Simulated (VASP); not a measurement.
# NaTlO (P6_3mc) in VASP: a series of runs

Runs on NaTlO. Level: PBEsol. Tasks: single point.

All numbers are computed with VASP 6.6.1; they aren't measurements. Logs are shortened: lines on timing, memory, paths and dates and some standing lists are left out, and cuts for length are marked.

### 1 The cell of the first run

Symmetry: P6_3mc, No. 186, hexagonal system. The conventional cell has a = 3.484 Å, b = 3.484 Å, c = 11.395 Å, α = 90.00°, β = 90.00°, γ = 120.00°. Within 3.0 Å of Na (site symmetry 3m) lie 3 O at 2.29 Å. Within 3.3 Å of Tl (site symmetry 3m) lie 3 O at 2.47 Å and 4 Na at 3.17 to 3.23 Å. Within 3.0 Å of O (site symmetry 3m) lie 3 Na at 2.29 Å and 3 Tl at 2.47 Å.

### 2 Single point, PBEsol

INCAR

```
SYSTEM = NaTlO
  PREC = Accurate
  ENCUT = 520
  EDIFF = 1E-7
  ISMEAR = 0
  SIGMA = 0.01
  LREAL = .False.
  LASPH = .True.
  NELM = 60
  ALGO = Normal
  ISIF = 2
  LWAVE = .False.
  LCHARG = .True.
  GGA = PS
  LELF = .True.
  LVHAR = .True.
  NBANDS = 35
```

KPOINTS

```
regular mesh
0
Gamma
  12 12 2
  0 0 0
```

POSCAR

```
NaTlO
1.0
    3.4843870000      0.0000000000      0.0000000000
   -1.7421930000      3.0175670000      0.0000000000
    0.0000000000      0.0000000000     11.3945920000
Na Tl O
2 2 2
Direct
    0.6666666667      0.3333333333      0.8938850000
    0.3333333333      0.6666666667      0.3938850000
    0.3333333333      0.6666666667      0.1157190000
    0.6666666667      0.3333333333      0.6157190000
    0.0000000000      0.0000000000      0.9903960000
    0.0000000000      0.0000000000      0.4903960000
```

Potentials or basis: VASP PAW PBE potentials, release 64 (Na_pv, Tl_d, O).

The run is started by

```console
> cat potpaw_PBE.64/Na_pv/POTCAR potpaw_PBE.64/Tl_d/POTCAR potpaw_PBE.64/O/POTCAR > POTCAR
> mpirun -np 1 vasp_std > vasp.out
```

OUTCAR:

```text
SYSTEM = NaTlO
   PREC = Accurate
   ENCUT = 520
   EDIFF = 1E-7
   ISMEAR = 0
   LREAL = .False.
   LASPH = .True.
   NELM = 60
   ISIF = 2
   GGA = PS

 ion  position               nearest neighbor table
   1  0.667  0.333  0.894-   5 2.29   5 2.29   5 2.29   4 3.17   3 3.23   3 3.23   3 3.23
   2  0.333  0.667  0.394-   6 2.29   6 2.29   6 2.29   3 3.17   4 3.23   4 3.23   4 3.23
   3  0.333  0.667  0.116-   5 2.47   5 2.47   5 2.47   2 3.17   1 3.23   1 3.23   1 3.23
   4  0.667  0.333  0.616-   6 2.47   6 2.47   6 2.47   1 3.17   2 3.23   2 3.23   2 3.23
   5  0.000  0.000  0.990-   1 2.29   1 2.29   1 2.29   3 2.47   3 2.47   3 2.47
   6  0.000  0.000  0.490-   2 2.29   2 2.29   2 2.29   4 2.47   4 2.47   4 2.47

  LATTYP: Found a hexagonal cell.
 ALAT       =     3.4843870000
 C/A-ratio  =     3.2701855448

  Lattice vectors:

 A1 = (   3.4843870000,   0.0000000000,   0.0000000000)
 A2 = (  -1.7421930000,   3.0175670000,   0.0000000000)
 A3 = (   0.0000000000,   0.0000000000,  11.3945920000)

Analysis of symmetry for initial positions (statically):
=====================================================================
 Subroutine PRICEL returns:
 Original cell was already a primitive cell.

 Routine SETGRP: Setting up the symmetry group for a
 hexagonal supercell.

 Subroutine GETGRP returns: Found 12 space group operations
 (whereof  6 operations were pure point group operations)
 out of a pool of 24 trial point group operations.

The static configuration has the point symmetry C_3v.
 The point group associated with its full space group is C_6v.

Analysis of symmetry for dynamics (positions and initial velocities):
=====================================================================
 Subroutine PRICEL returns:
 Original cell was already a primitive cell.

 Routine SETGRP: Setting up the symmetry group for a
 hexagonal supercell.

 Subroutine GETGRP returns: Found 12 space group operations
 (whereof  6 operations were pure point group operations)
 out of a pool of 24 trial point group operations.

The dynamic configuration has the point symmetry C_3v.
 The point group associated with its full space group is C_6v.

 Subroutine INISYM returns: Found 12 space group operations
 (whereof  6 operations are pure point group operations),
 and found     1 'primitive' translations

----------------------------------------------------------------------------------------

                                     Primitive cell

[... 102 lines left out ...]
   IBRION =     -1    ionic relax: 0-MD 1-quasi-New 2-CG
   NFREE  =      0    steps in history (QN), initial steepest desc. (CG)
   ISIF   =      2    stress and relaxation
   ISYM   =      2    0-nonsym 1-usesym 2-fastsym
   POTIM  = 0.5000    time-step for ionic-motion
   TEBEG  =    0.0;   TEEND  =   0.0 temperature during run
   PSTRESS=    0.0 pullay stress
   NELECT =      52.0000    total number of electrons
   NUPDOWN=      -1.0000    fix difference up-down
   EMIN   =  10.00;   EMAX   =-10.00  energy-range for DOS
   EFERMI =   0.00;   METHOD = LEGACY
   ISMEAR =     0;   SIGMA  =   0.01  broadening in eV -4-tet -1-fermi 0-gaus
   EFERMI_NEDOS =   21; number of points for ismear=-14 and -15
   IALGO  =     38    algorithm
   IMIX   =      4    mixing-type and parameters
     AMIX     =   0.40;   BMIX     =  1.00
     AMIX_MAG =   1.60;   BMIX_MAG =  1.00
  volume/ion in A,a.u.               =      19.97       134.75
  Fermi-wavevector in a.u.,A,eV,Ry     =   1.239506  2.342326 20.903648  1.536375
  Thomas-Fermi vector in A             =   2.373986
   LORBIT       =      0    0 simple, 1 ext, 2 COOP (PROOUT), +10 PAW based schemes
   GGA     = PS    functional components
   LHFCALC =     F    Hartree Fock is set to
   AEXX    =    0.0000 exact exchange contribution
   IVDW    =     0    specifies the selected vdW correction
   LEPSILON=     F    determine dielectric tensor
   LRPA    =     F    only Hartree local field effects (RPA)
 non-spin polarized calculation
 Gauss-broadening in eV      SIGMA  =   0.01
  energy-cutoff  :      520.00
  volume of cell :      119.81
 maximum number of plane-waves:      3270
 NGX is ok and might be reduce to    28
   NGX = 13   NGY = 13   NGZ = 43

 number of electron      51.9999993 magnetization

 Free energy of the ion-electron system (eV)
  ---------------------------------------------------
  ext. energy  EPLUGINS =         0.00000000
  ---------------------------------------------------
  free energy    TOTEN  =       -24.16729575 eV

  energy without entropy =      -24.16729575  energy(sigma->0) =      -24.16729575

 E-fermi :   2.5478     XC(G=0):  -9.2232

 val. band max:        2.4206385941   @ k =   0.3333   0.3333   0.5000
 cond. band min:       3.3497395516   @ k =   0.0000   0.0000   0.0000
 fundamental gap:      0.9291009575
 Fermi energy:         2.5478342966

 k-point     1 :       0.0000    0.0000    0.0000
  band No.  band energies     occupation
      1     -19.7114      2.00000
      2     -19.7095      2.00000
      3     -19.6109      2.00000
      4     -19.6109      2.00000
      5     -19.6109      2.00000
      6     -19.6109      2.00000
[... 901 lines left out ...]
     34      11.0186      0.00000
     35      11.8021      0.00000

 [... further k-points ...]

------------------------ aborting loop because EDIFF is reached ----------------------------------------

  FORCE on cell =-STRESS in cart. coord.  units (eV):
  Direction    XX          YY          ZZ          XY          YZ          ZX
  --------------------------------------------------------------------------------------
  -------------------------------------------------------------------------------------
  Total       -0.3479879     -0.3479877     -0.0972211     -0.0000001     -0.0000000     -0.0000000
  in kB       -4.6536383     -4.6536363     -1.3001371     -0.0000008     -0.0000000     -0.0000000
  external PRESSURE =      -3.5358039 kB  Pullay stress =       0.0000000 kB

 VOLUME and BASIS-vectors are now :
 -----------------------------------------------------------------------------
  energy-cutoff  :      520.00
  volume of cell :      119.81
      direct lattice vectors                 reciprocal lattice vectors
     3.484387000  0.000000000  0.000000000     0.286994527  0.165696356  0.000000000
    -1.742193000  3.017567000  0.000000000     0.000000000  0.331392808  0.000000000
     0.000000000  0.000000000 11.394592000     0.000000000  0.000000000  0.087760931

 POSITION                                       TOTAL-FORCE (eV/Angst)
 -----------------------------------------------------------------------------------
      1.74219      1.00586     10.18545         0.000000     -0.000000     -0.029939
      0.00000      2.01171      4.48816        -0.000000      0.000000     -0.029939
      0.00000      2.01171      1.31857         0.000000      0.000000     -0.073533
      1.74219      1.00586      7.01587        -0.000000     -0.000000     -0.073533
      0.00000      0.00000     11.28516        -0.000000     -0.000000      0.103472
      0.00000      0.00000      5.58786         0.000000      0.000000      0.103472
 -----------------------------------------------------------------------------------
    total drift:                                0.000000      0.000001      0.000030

  FREE ENERGIE OF THE ION-ELECTRON SYSTEM (eV)
  ---------------------------------------------------
  free  energy   TOTEN  =       -24.1672957515 eV

  energy  without entropy=      -24.1672957515  energy(sigma->0) =      -24.16729575
```

OSZICAR:

```text
N       E                     dE             d eps       ncg     rms          rms(c)
DAV:   1     0.464678029951E+03    0.46468E+03   -0.26539E+04  2660   0.158E+03
DAV:   2     0.198580346947E+02   -0.44482E+03   -0.42310E+03  2770   0.420E+02
DAV:   3    -0.283086381188E+02   -0.48167E+02   -0.46834E+02  3094   0.128E+02
DAV:   4    -0.301037515079E+02   -0.17951E+01   -0.17855E+01  2985   0.246E+01
DAV:   5    -0.301356615364E+02   -0.31910E-01   -0.31895E-01  3046   0.351E+00    0.136E+01
DAV:   6    -0.246731210503E+02    0.54625E+01   -0.28275E+01  3357   0.382E+01    0.100E+01
DAV:   7    -0.242916728588E+02    0.38145E+00   -0.42395E+00  2687   0.974E+00    0.465E+00
DAV:   8    -0.241633474098E+02    0.12833E+00   -0.76565E-01  2858   0.429E+00    0.992E-01
DAV:   9    -0.241667567480E+02   -0.34093E-02   -0.28907E-02  3470   0.993E-01    0.379E-01
DAV:  10    -0.241672844995E+02   -0.52775E-03   -0.12068E-02  2705   0.569E-01    0.138E-01
DAV:  11    -0.241673571475E+02   -0.72648E-04   -0.39209E-03  3169   0.313E-01    0.792E-02
DAV:  12    -0.241672735974E+02    0.83550E-04   -0.49499E-04  3107   0.110E-01    0.229E-02
DAV:  13    -0.241672948422E+02   -0.21245E-04   -0.92894E-05  2785   0.438E-02    0.887E-03
DAV:  14    -0.241672960621E+02   -0.12199E-05   -0.63094E-06  3217   0.128E-02    0.618E-03
DAV:  15    -0.241672957279E+02    0.33423E-06   -0.22871E-06  2523   0.718E-03    0.526E-04
DAV:  16    -0.241672957515E+02   -0.23658E-07   -0.20360E-07  2377   0.230E-03
   1 F= -.24167296E+02 E0= -.24167296E+02  d E =-.427256E-74
```

Wall time 4.4 min (1 thread of Intel Xeon Platinum 8375C at 2.90GHz (Ice Lake), shared host); peak memory 0.33 GiB.

Results:

```yaml
Free_energy: -24.1673 eV
Pressure: -0.4 GPa
Largest_force: 0.103 eV/Å
Band_gap_on_the_k_mesh: 0.93 eV (least direct gap 1.54 eV)
```

Forces on the atoms (eV/Å):
```
Na   0.000  0.000 -0.030
Na   0.000  0.000 -0.030
Tl   0.000  0.000 -0.074
Tl   0.000  0.000 -0.074
O    0.000  0.000  0.103
O    0.000  0.000  0.103
```

Levels at points of the mesh, in eV from the valence-band top:
```
           k point  band 22  band 23  band 24  band 25  band 26  band 27  band 28  band 29  band 30  band 31
(0.00, 0.00, 0.00)    -0.74    -0.74    -0.74    -0.74    -0.61     0.93     2.89     5.02     7.60    10.39
(0.50, 0.00, 0.00)    -2.06    -1.17    -1.16    -0.62    -0.16     1.83     2.55     5.10     5.45     5.77
(0.00, 0.00, 0.50)    -1.20    -0.74    -0.74    -0.74    -0.74     1.87     1.87     6.27     6.27    10.43
(0.50, 0.00, 0.50)    -2.16    -1.17    -1.17    -0.39    -0.39     2.16     2.16     5.32     5.32     6.40
```

Caveat: the PAW data sets were made with another functional, which shifts forces and pressure a little; spin-orbit coupling is left out, which moves the levels of the heavy elements. A k mesh can miss the band edges.

### 3 Single point, PBEsol

INCAR

```
PREC     = Accurate       # precision mode
ENCUT    = 520            # plane-wave cutoff, eV
EDIFF    = 1E-7           # SCF threshold, eV
ISMEAR   = 0              # smearing method
SIGMA    = 0.01           # smearing width, eV
LREAL    = F              # projectors in reciprocal space
LASPH    = T              # aspherical terms in the spheres
NELM     = 100            # most SCF steps
ALGO     = Normal         # electronic algorithm
ISIF     = 2              # what is computed and relaxed
LWAVE    = F              # write WAVECAR
LCHARG   = F              # write CHGCAR
GGA      = PS             # functional
NBANDS   = 35             # bands
```

KPOINTS

```
Automatic mesh
0
Gamma
  12 12 2
```

POSCAR is that of step 2.

Potentials or basis: VASP PAW PBE potentials, release 64 (Na_pv, Tl_d, O).

The run is started by

```console
> cat potpaw_PBE.64/Na_pv/POTCAR potpaw_PBE.64/Tl_d/POTCAR potpaw_PBE.64/O/POTCAR > POTCAR
> mpirun -np 1 vasp_std > vasp.out
```

Wall time 4.4 min (1 thread of Intel Xeon Platinum 8375C at 2.90GHz (Ice Lake), shared host); peak memory 0.32 GiB.

Results (log left out):

* Free energy: -24.1673 eV
* Pressure: -0.4 GPa
* Largest force: 0.103 eV/Å
* Band gap on the k mesh: 0.93 eV (least direct gap 1.54 eV)

Forces in eV/Å, atoms in the order of the input:
```
Na   0.000  0.000 -0.030
Na   0.000  0.000 -0.030
Tl   0.000  0.000 -0.074
Tl   0.000  0.000 -0.074
O    0.000  0.000  0.103
O    0.000  0.000  0.103
```

Stress tensor (GPa, compression positive):
```
-0.47  0.00  0.00
 0.00 -0.47  0.00
 0.00  0.00 -0.13
```

Levels at points of the mesh, in eV from the valence-band top:
```tsv
k point	band 23	band 24	band 25	band 26	band 27	band 28	band 29	band 30
(0.00, 0.00, 0.00)	-0.74	-0.74	-0.74	-0.61	0.93	2.89	5.02	7.60
(0.50, 0.00, 0.00)	-1.17	-1.16	-0.62	-0.16	1.83	2.55	5.10	5.45
(0.00, 0.00, 0.50)	-0.74	-0.74	-0.74	-0.74	1.87	1.87	6.27	6.27
(0.50, 0.00, 0.50)	-1.17	-1.17	-0.39	-0.39	2.16	2.16	5.32	5.32
```

Caveat: the PAW data sets were made with another functional, which shifts forces and pressure a little; spin-orbit coupling is left out, which moves the levels of the heavy elements.
